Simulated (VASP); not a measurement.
# ScCo (Pm-3m) in VASP: notebook

The runs below take ScCo through single point, with r2SCAN.

All numbers are computed with VASP 6.6.1; they aren't measurements. Logs are shortened: lines on timing, memory, paths and dates and some standing lists are left out, and cuts for length are marked.

**1. The cell of the first run**

The structure is cubic, space group Pm-3m (No. 221). The conventional cell has a = 3.145 Å, b = 3.145 Å, c = 3.145 Å, α = 90.00°, β = 90.00°, γ = 90.00°. Within 3.6 Å of Sc (site symmetry m-3m) lie 8 Co at 2.72 Å and 6 Sc at 3.15 Å. Co (site symmetry m-3m) has 8 Sc at 2.72 Å and 6 Co at 3.15 Å within 3.6 Å.

**2. Single point, r2SCAN, collinear spin, ferromagnetic start**

POSCAR

```
ScCo
1.0
    3.1450000000      0.0000000000      0.0000000000
    0.0000000000      3.1450000000      0.0000000000
    0.0000000000      0.0000000000      3.1450000000
Sc Co
1 1
Direct
    0.5000000000      0.5000000000      0.5000000000
    0.0000000000      0.0000000000      0.0000000000
```

INCAR.step1

```
PREC = Accurate
ENCUT = 520
ISMEAR = -1
SIGMA = 0.05
LREAL = False
LASPH = True
NELM = 150
ISPIN = 2
MAGMOM = 0 2
LMAXMIX = 4
NBANDS = 21
GGA = PE
ALGO = Normal
EDIFF = 1E-4
LWAVE = True
LCHARG = False
```

INCAR.step2

```
PREC = Accurate
ENCUT = 520
EDIFF = 1E-6
ISMEAR = -1
SIGMA = 0.05
LREAL = False
LASPH = True
NELM = 150
ALGO = Normal
ISIF = 2
LWAVE = False
LCHARG = False
ISPIN = 2
MAGMOM = 0 2
LORBIT = 11
LMAXMIX = 4
METAGGA = R2SCAN
LMIXTAU = True
NBANDS = 21
ISTART = 1
```

KPOINTS

```
Automatic mesh
0
Gamma
  9 9 9
```

Potentials or basis: VASP PAW PBE potentials, release 64 (Sc_sv, Co).

Started as:

```bash
cat potpaw_PBE.64/Sc_sv/POTCAR potpaw_PBE.64/Co/POTCAR > POTCAR
cp INCAR.step1 INCAR
mpirun -np 1 vasp_std > vasp.out
cp INCAR.step2 INCAR
mpirun -np 1 vasp_std > vasp.out
```

OUTCAR:

```text
PREC = Accurate
   ENCUT = 520
   EDIFF = 1E-6
   ISMEAR = -1
   LREAL = False
   LASPH = True
   NELM = 150
   ISIF = 2
   ISPIN = 2
   LORBIT = 11
   METAGGA = R2SCAN
   ISTART = 1

 ion  position               nearest neighbor table
   1  0.500  0.500  0.500-   2 2.72   2 2.72   2 2.72   2 2.72   2 2.72   2 2.72   2 2.72   2 2.72

   2  0.000  0.000  0.000-   1 2.72   1 2.72   1 2.72   1 2.72   1 2.72   1 2.72   1 2.72   1 2.72

  LATTYP: Found a simple cubic cell.
 ALAT       =     3.1450000000

  Lattice vectors:

 A1 = (   3.1450000000,   0.0000000000,   0.0000000000)
 A2 = (   0.0000000000,   3.1450000000,   0.0000000000)
 A3 = (   0.0000000000,   0.0000000000,   3.1450000000)

Analysis of symmetry for initial positions (statically):
=====================================================================
 Subroutine PRICEL returns:
 Original cell was already a primitive cell.

 Routine SETGRP: Setting up the symmetry group for a
 simple cubic supercell.

 Subroutine GETGRP returns: Found 48 space group operations
 (whereof 48 operations were pure point group operations)
 out of a pool of 48 trial point group operations.

The static configuration has the point symmetry O_h .

Analysis of symmetry for dynamics (positions and initial velocities):
=====================================================================
 Subroutine PRICEL returns:
 Original cell was already a primitive cell.

 Routine SETGRP: Setting up the symmetry group for a
 simple cubic supercell.

 Subroutine GETGRP returns: Found 48 space group operations
 (whereof 48 operations were pure point group operations)
 out of a pool of 48 trial point group operations.

The dynamic configuration has the point symmetry O_h .

Analysis of structural, dynamic, and magnetic symmetry:
=====================================================================
 Subroutine PRICEL returns:
 Original cell was already a primitive cell.

 Routine SETGRP: Setting up the symmetry group for a
 simple cubic supercell.

 Subroutine GETGRP returns: Found 48 space group operations
 (whereof 48 operations were pure point group operations)
 out of a pool of 48 trial point group operations.

The overall configuration has the point symmetry O_h .

 Subroutine INISYM returns: Found 48 space group operations
 (whereof 48 operations are pure point group operations),
 and found     1 'primitive' translations

----------------------------------------------------------------------------------------

                                     Primitive cell

  volume of cell :      31.1073

  direct lattice vectors                    reciprocal lattice vectors
     3.145000000  0.000000000  0.000000000     0.317965024  0.000000000  0.000000000
     0.000000000  3.145000000  0.000000000     0.000000000  0.317965024  0.000000000
     0.000000000  0.000000000  3.145000000     0.000000000  0.000000000  0.317965024

  length of vectors
     3.145000000  3.145000000  3.145000000     0.317965024  0.317965024  0.317965024

  position of ions in fractional coordinates (direct lattice)
     0.500000000  0.500000000  0.500000000
     0.000000000  0.000000000  0.000000000

  ion indices of the primitive-cell ions
   primitive index   ion index
                 1           1
                 2           2

----------------------------------------------------------------------------------------

 KPOINTS: Automatic mesh

Automatic generation of k-mesh.
 Grid dimensions read from file:
 generate k-points for:    9    9    9

 Generating k-lattice:

  Cartesian coordinates                     Fractional coordinates (reciprocal lattice)
     0.035329447  0.000000000  0.000000000     0.111111111  0.000000000  0.000000000
     0.000000000  0.035329447  0.000000000     0.000000000  0.111111111  0.000000000
     0.000000000  0.000000000  0.035329447     0.000000000  0.000000000  0.111111111

  Length of vectors
     0.035329447  0.035329447  0.035329447

  Shift w.r.t. Gamma in fractional coordinates (k-lattice)
     0.000000000  0.000000000  0.000000000

 Subroutine IBZKPT returns following result:
 ===========================================

 Found     35 irreducible k-points:

 Following reciprocal coordinates:
            Coordinates               Weight
  0.000000  0.000000  0.000000      1.000000
  0.111111  0.000000  0.000000      6.000000
  0.222222  0.000000  0.000000      6.000000
  0.333333  0.000000  0.000000      6.000000
  0.444444  0.000000  0.000000      6.000000
  0.111111  0.111111  0.000000     12.000000
[... 16 lines left out ...]
  0.333333  0.333333  0.111111     24.000000
  0.444444  0.333333  0.111111     48.000000
 [... further k-points ...]
   k-points           NKPTS =     35   k-points in BZ     NKDIM =     35   number of bands    NBANDS=     21
   number of dos      NEDOS =    301   number of ions     NIONS =      2
   total plane-waves  NPLWV =  13824
   dimension x,y,z NGX =    24 NGY =   24 NGZ =   24
[... 81 lines left out ...]
[... 13 lines left out ...]
     20      21.8924      0.00000
     21      24.9504      0.00000

 k-point     2 :       0.1111    0.0000    0.0000
  band No.  band energies     occupation
      1     -44.5225      1.00000
      2     -22.0930      1.00000
      3     -22.0484      1.00000
      4     -22.0484      1.00000
      5      -0.2241      1.00000
      6       3.8580      1.00000
[... 13 lines left out ...]
     20      22.4171      0.00000
     21      25.7367      0.00000

 k-point     3 :       0.2222    0.0000    0.0000
  band No.  band energies     occupation
      1     -44.5121      1.00000
      2     -22.1966      1.00000
      3     -22.0403      1.00000
      4     -22.0403      1.00000
      5       0.4487      1.00000
      6       4.0502      1.00000
[... 13 lines left out ...]
     20      22.7686      0.00000
     21      25.9386      0.00000
[... 457 lines left out ...]
 k-point    23 :       0.3333    0.3333    0.1111
  band No.  band energies     occupation
      1     -44.4718      1.00000
      2     -22.2751      1.00000
      3     -22.2639      1.00000
      4     -22.0449      1.00000
      5       2.8189      1.00000
      6       4.0784      1.00000
[... 13 lines left out ...]
     20      22.7373      0.00000
     21      23.4664      0.00000

 k-point    24 :       0.4444    0.3333    0.1111
  band No.  band energies     occupation
      1     -44.4646      1.00000
      2     -22.3388      1.00000
      3     -22.2586      1.00000
      4     -22.0377      1.00000
      5       3.2033      1.00000
      6       3.8628      1.00000
[... 13 lines left out ...]
     20      21.9149      0.00000
     21      22.8160      0.00000

 [... further k-points ...]

 spin component 2

 k-point     1 :       0.0000    0.0000    0.0000
  band No.  band energies     occupation
      1     -44.5268      1.00000
      2     -22.0517      1.00000
      3     -22.0517      1.00000
      4     -22.0517      1.00000
      5      -0.4584      1.00000
      6       3.7719      1.00000
[... 13 lines left out ...]
     20      21.8924      0.00000
     21      24.9506      0.00000

 k-point     2 :       0.1111    0.0000    0.0000
  band No.  band energies     occupation
      1     -44.5227      1.00000
      2     -22.0931      1.00000
      3     -22.0485      1.00000
      4     -22.0485      1.00000
      5      -0.2244      1.00000
      6       3.8585      1.00000
[... 13 lines left out ...]
     20      22.4172      0.00000
     21      25.7368      0.00000

 k-point     3 :       0.2222    0.0000    0.0000
  band No.  band energies     occupation
      1     -44.5123      1.00000
      2     -22.1967      1.00000
      3     -22.0405      1.00000
      4     -22.0405      1.00000
      5       0.4483      1.00000
      6       4.0507      1.00000
[... 13 lines left out ...]
     20      22.7686      0.00000
     21      25.9384      0.00000
[... 457 lines left out ...]
 k-point    23 :       0.3333    0.3333    0.1111
  band No.  band energies     occupation
      1     -44.4720      1.00000
      2     -22.2753      1.00000
      3     -22.2641      1.00000
      4     -22.0451      1.00000
      5       2.8187      1.00000
      6       4.0786      1.00000
[... 13 lines left out ...]
     20      22.7372      0.00000
     21      23.4663      0.00000

 k-point    24 :       0.4444    0.3333    0.1111
  band No.  band energies     occupation
      1     -44.4647      1.00000
      2     -22.3390      1.00000
      3     -22.2588      1.00000
      4     -22.0379      1.00000
      5       3.2034      1.00000
      6       3.8628      1.00000
[... 13 lines left out ...]
     20      21.9147      0.00000
     21      22.8160      0.00000

 [... further k-points ...]
[... 5 lines left out ...]
  --------------------------------------------------------------------------------------
  -------------------------------------------------------------------------------------
  Total       -0.9070634     -0.9070634     -0.9070634      0.0000000      0.0000000     -0.0000000
  in kB      -46.7182181    -46.7182181    -46.7182181      0.0000000      0.0000000     -0.0000000
  external PRESSURE =     -46.7182181 kB  Pullay stress =       0.0000000 kB

 VOLUME and BASIS-vectors are now :
 -----------------------------------------------------------------------------
  energy-cutoff  :      520.00
  volume of cell :       31.11
      direct lattice vectors                 reciprocal lattice vectors
     3.145000000  0.000000000  0.000000000     0.317965024  0.000000000  0.000000000
     0.000000000  3.145000000  0.000000000     0.000000000  0.317965024  0.000000000
     0.000000000  0.000000000  3.145000000     0.000000000  0.000000000  0.317965024

 POSITION                                       TOTAL-FORCE (eV/Angst)
 -----------------------------------------------------------------------------------
      1.57250      1.57250      1.57250         0.000000      0.000000      0.000000
      0.00000      0.00000      0.00000         0.000000      0.000000      0.000000
 -----------------------------------------------------------------------------------
    total drift:                                0.000000      0.000000     -0.000000

  FREE ENERGIE OF THE ION-ELECTRON SYSTEM (eV)
  ---------------------------------------------------
  free  energy   TOTEN  =       -25.0844402486 eV

  energy  without entropy=      -25.0787200903  energy(sigma->0) =      -25.08158017

 total charge

# of ion       s       p       d       tot
------------------------------------------
    1        2.269   6.189   1.051   9.509
    2        0.508   0.366   7.350   8.224
--------------------------------------------------
tot          2.777   6.555   8.400  17.732

 magnetization (x)

# of ion       s       p       d       tot
------------------------------------------
    1       -0.000  -0.000  -0.000  -0.000
    2        0.000  -0.000   0.001   0.001
--------------------------------------------------
tot         -0.000  -0.000   0.001   0.000
```

Run time: 62 s. Hardware: 1 thread of Intel Xeon 6975P-C (Granite Rapids), shared host; peak memory 0.17 GiB.

Results:

```
Free energy                                           : -25.0844 eV
Pressure                                              : -4.7 GPa
Band gap on the k mesh                                : zero (filled and empty bands overlap)
Net moment                                            : 0.00 μB per cell
Valence electrons inside the program's atomic spheres : Sc 9.51; Co 8.22
```

Caveat: the starting moments collapsed, and a magnetic state may lie lower; the PAW data sets were made with another functional, which shifts forces and pressure a little.

**3. Single point, r2SCAN, collinear spin, ferromagnetic start (volume scaled by 1.06)**

POSCAR

```
ScCo
1.0
    3.2066823265      0.0000000000      0.0000000000
    0.0000000000      3.2066823265      0.0000000000
    0.0000000000      0.0000000000      3.2066823265
Sc Co
1 1
Direct
    0.5000000000      0.5000000000      0.5000000000
    0.0000000000      0.0000000000      0.0000000000
```

INCAR.step1

```
SYSTEM = ScCo
  PREC = Accurate
  ENCUT = 520
  ISMEAR = -1
  SIGMA = 0.05
  LREAL = .False.
  LASPH = .True.
  NELM = 150
  ISPIN = 2
  MAGMOM = 0 2
  LMAXMIX = 4
  NBANDS = 21
  GGA = PE
  ALGO = Normal
  EDIFF = 1E-4
  LWAVE = .True.
  LCHARG = .False.
```

INCAR.step2

```
SYSTEM = ScCo
  PREC = Accurate
  ENCUT = 520
  EDIFF = 1E-7
  ISMEAR = -1
  SIGMA = 0.05
  LREAL = .False.
  LASPH = .True.
  NELM = 150
  ALGO = Normal
  ISIF = 2
  LWAVE = .False.
  LCHARG = .True.
  ISPIN = 2
  MAGMOM = 0 2
  LORBIT = 11
  LMAXMIX = 4
  METAGGA = R2SCAN
  LMIXTAU = .True.
  LELF = .True.
  LVHAR = .True.
  NBANDS = 21
  ISTART = 1
```

KPOINTS

```
regular mesh
0
Gamma
  9 9 9
  0 0 0
```

Potentials or basis: VASP PAW PBE potentials, release 64 (Sc_sv, Co).

Started as:

```bash
cat potpaw_PBE.64/Sc_sv/POTCAR potpaw_PBE.64/Co/POTCAR > POTCAR
cp INCAR.step1 INCAR
mpirun -np 1 vasp_std > vasp.out
cp INCAR.step2 INCAR
mpirun -np 1 vasp_std > vasp.out
```

Wall time 69 s (1 thread of Intel Xeon 6975P-C (Granite Rapids), shared host); peak memory 0.18 GiB.

The run converged. Its results:

```yaml
Free_energy: -25.1778 eV
Pressure: -5.2 GPa
Net_moment: 0.23 μB per cell
Site_moments: Sc -0.53; Co +1.21 μB
Valence_electrons_inside_the_program's_atomic_spheres: Sc 9.46; Co 8.14
```

Levels at points of the mesh, in eV from the Fermi level:
Spin up:
```
           k point  band 7  band 8  band 9  band 10  band 11  band 12  band 13  band 14
(0.00, 0.00, 0.00)   -3.03   -1.22   -1.22    -1.22     2.11     2.11     4.82     4.82
```
Spin down:
| k point | band 6 | band 7 | band 8 | band 9 | band 10 | band 11 | band 12 | band 13 | band 14 | band 15 |
| --- | --- | --- | --- | --- | --- | --- | --- | --- | --- | --- |
| (0.00, 0.00, 0.00) | -1.73 | -1.73 | -0.40 | -0.40 | -0.40 | 2.78 | 2.78 | 4.43 | 4.43 | 4.43 |

Caveat: the PAW data sets were made with another functional, which shifts forces and pressure a little.

**4. Single point, r2SCAN, collinear spin, ferromagnetic start (volume scaled by 1.12)**

POSCAR

```
ScCo
1.0
    3.2660787901      0.0000000000      0.0000000000
    0.0000000000      3.2660787901      0.0000000000
    0.0000000000      0.0000000000      3.2660787901
Sc Co
1 1
Direct
    0.5000000000      0.5000000000      0.5000000000
    0.0000000000      0.0000000000      0.0000000000
```

INCAR.step1

```
PREC     = Accurate       # precision mode
ENCUT    = 520            # plane-wave cutoff, eV
ISMEAR   = -1             # smearing method
SIGMA    = 0.05           # smearing width, eV
LREAL    = False          # projectors in reciprocal space
LASPH    = True           # aspherical terms in the spheres
NELM     = 150            # most SCF steps
ISPIN    = 2              # spin polarisation
MAGMOM   = 0 2            # initial moments
LMAXMIX  = 4              # l up to which the mixer works
NBANDS   = 21             # bands
GGA      = PE             # functional
ALGO     = Normal         # electronic algorithm
EDIFF    = 1E-4           # SCF threshold, eV
LWAVE    = True           # write WAVECAR
LCHARG   = False          # write CHGCAR
```

INCAR.step2

```
PREC     = Accurate       # precision mode
ENCUT    = 520            # plane-wave cutoff, eV
EDIFF    = 1E-6           # SCF threshold, eV
ISMEAR   = -1             # smearing method
SIGMA    = 0.05           # smearing width, eV
LREAL    = False          # projectors in reciprocal space
LASPH    = True           # aspherical terms in the spheres
NELM     = 150            # most SCF steps
ALGO     = Normal         # electronic algorithm
ISIF     = 2              # what is computed and relaxed
LWAVE    = False          # write WAVECAR
LCHARG   = False          # write CHGCAR
ISPIN    = 2              # spin polarisation
MAGMOM   = 0 2            # initial moments
LORBIT   = 11             # projections on sites
LMAXMIX  = 4              # l up to which the mixer works
METAGGA  = R2SCAN         # meta-GGA
LMIXTAU  = True         
NBANDS   = 21             # bands
ISTART   = 1
```

KPOINTS

```
regular mesh
0
Gamma
  9 9 9
```

Started as:

```bash
cat potpaw_PBE.64/Sc_sv/POTCAR potpaw_PBE.64/Co/POTCAR > POTCAR
cp INCAR.step1 INCAR
mpirun -np 1 vasp_std > vasp.out
cp INCAR.step2 INCAR
mpirun -np 1 vasp_std > vasp.out
```

It took 55 s on 1 thread of Intel Xeon 6975P-C (Granite Rapids), shared host; peak memory 0.18 GiB.

Results (log left out):

```
Free energy                                           : -25.0974 eV
Pressure                                              : -8.5 GPa
Net moment                                            : 0.31 μB per cell
Site moments                                          : Sc -0.56; Co +1.37 μB
Valence electrons inside the program's atomic spheres : Sc 9.39; Co 8.07
```

Levels at points of the mesh, in eV from the Fermi level:
Spin up:
```
           k point  band 6  band 7  band 8  band 9  band 10  band 11  band 12  band 13  band 14  band 15
(0.00, 0.00, 0.00)   -3.03   -3.03   -1.29   -1.29    -1.29     2.02     2.02     4.60     4.60     4.60
```
Spin down:
| k point | band 8 | band 9 | band 10 | band 11 | band 12 | band 13 |
| --- | --- | --- | --- | --- | --- | --- |
| (0.00, 0.00, 0.00) | -0.38 | -0.38 | -0.38 | 2.75 | 2.75 | 4.17 |

Caveat: the PAW data sets were made with another functional, which shifts forces and pressure a little.

**5. Single point, r2SCAN, collinear spin, ferromagnetic start (volume scaled by 1.2)**

POSCAR

```
ScCo
1.0
    3.3420612001      0.0000000000      0.0000000000
    0.0000000000      3.3420612001      0.0000000000
    0.0000000000      0.0000000000      3.3420612001
Sc Co
1 1
Direct
    0.5000000000      0.5000000000      0.5000000000
    0.0000000000      0.0000000000      0.0000000000
```

INCAR.step1

```
SYSTEM = ScCo
PREC = Accurate
ENCUT = 520
ISMEAR = -1
SIGMA = 0.05
LREAL = .FALSE.
LASPH = .TRUE.
NELM = 150
ISPIN = 2
MAGMOM = 0 2
LMAXMIX = 4
NBANDS = 21
GGA = PE
ALGO = Normal
EDIFF = 1E-4
LWAVE = .TRUE.
LCHARG = .FALSE.
```

INCAR.step2

```
SYSTEM = ScCo
PREC = Accurate
ENCUT = 520
EDIFF = 1E-7
ISMEAR = -1
SIGMA = 0.05
LREAL = .FALSE.
LASPH = .TRUE.
NELM = 150
ALGO = Normal
ISIF = 2
LWAVE = .FALSE.
LCHARG = .TRUE.
ISPIN = 2
MAGMOM = 0 2
LORBIT = 11
LMAXMIX = 4
METAGGA = R2SCAN
LMIXTAU = .TRUE.
LELF = .TRUE.
LVHAR = .TRUE.
NBANDS = 21
ISTART = 1
```

KPOINTS

```
regular mesh
0
G
  9 9 9
  0 0 0
```

Started as:

```bash
cat potpaw_PBE.64/Sc_sv/POTCAR potpaw_PBE.64/Co/POTCAR > POTCAR
cp INCAR.step1 INCAR
mpirun -np 1 vasp_std > vasp.out
cp INCAR.step2 INCAR
mpirun -np 1 vasp_std > vasp.out
```

Run time: 2.1 min. Hardware: 1 thread of Intel Xeon 6975P-C (Granite Rapids), shared host; peak memory 0.21 GiB.

Results (log left out):

* Free energy: -24.9444 eV
* Pressure: -11.3 GPa
* Net moment: 0.36 μB per cell
* Site moments: Sc -0.59; Co +1.52 μB
* Valence electrons inside the program's atomic spheres: Sc 9.31; Co 7.99

Levels at points of the mesh, in eV from the Fermi level:
Spin up:
```csv
k point,band 6,band 7,band 8,band 9,band 10,band 11,band 12,band 13,band 14,band 15
"(0.00, 0.00, 0.00)",-3.07,-3.07,-1.43,-1.43,-1.43,1.89,1.89,4.29,4.29,4.29
```
Spin down:
| k point | band 6 | band 7 | band 8 | band 9 | band 10 | band 11 | band 12 | band 13 | band 14 | band 15 |
| --- | --- | --- | --- | --- | --- | --- | --- | --- | --- | --- |
| (0.00, 0.00, 0.00) | -1.29 | -1.29 | -0.42 | -0.42 | -0.42 | 2.65 | 2.65 | 3.82 | 3.82 | 3.82 |

Caveat: the PAW data sets were made with another functional, which shifts forces and pressure a little.

**6. The runs side by side**

```tsv
cell	gap on the mesh (eV)	pressure (GPa)	moment (μB)
a = 3.207 Å, 2 atoms	none	-5.2	0.23
a = 3.266 Å, 2 atoms	none	-8.5	0.31
a = 3.342 Å, 2 atoms	none	-11.3	0.36
```

Alike in all rows: task single point; level r2SCAN; potentials or basis VASP PAW PBE potentials, release 64 (Sc_sv, Co); spin collinear, ferromagnetic start; k mesh 9 × 9 × 9; cutoff (eV) 520; smearing fermi-dirac 0.05 eV.

Caveats: the PAW data sets were made with another functional, which shifts forces and pressure a little.

Total energies depend on the potentials used, so only differences within one code and one set of settings carry meaning.
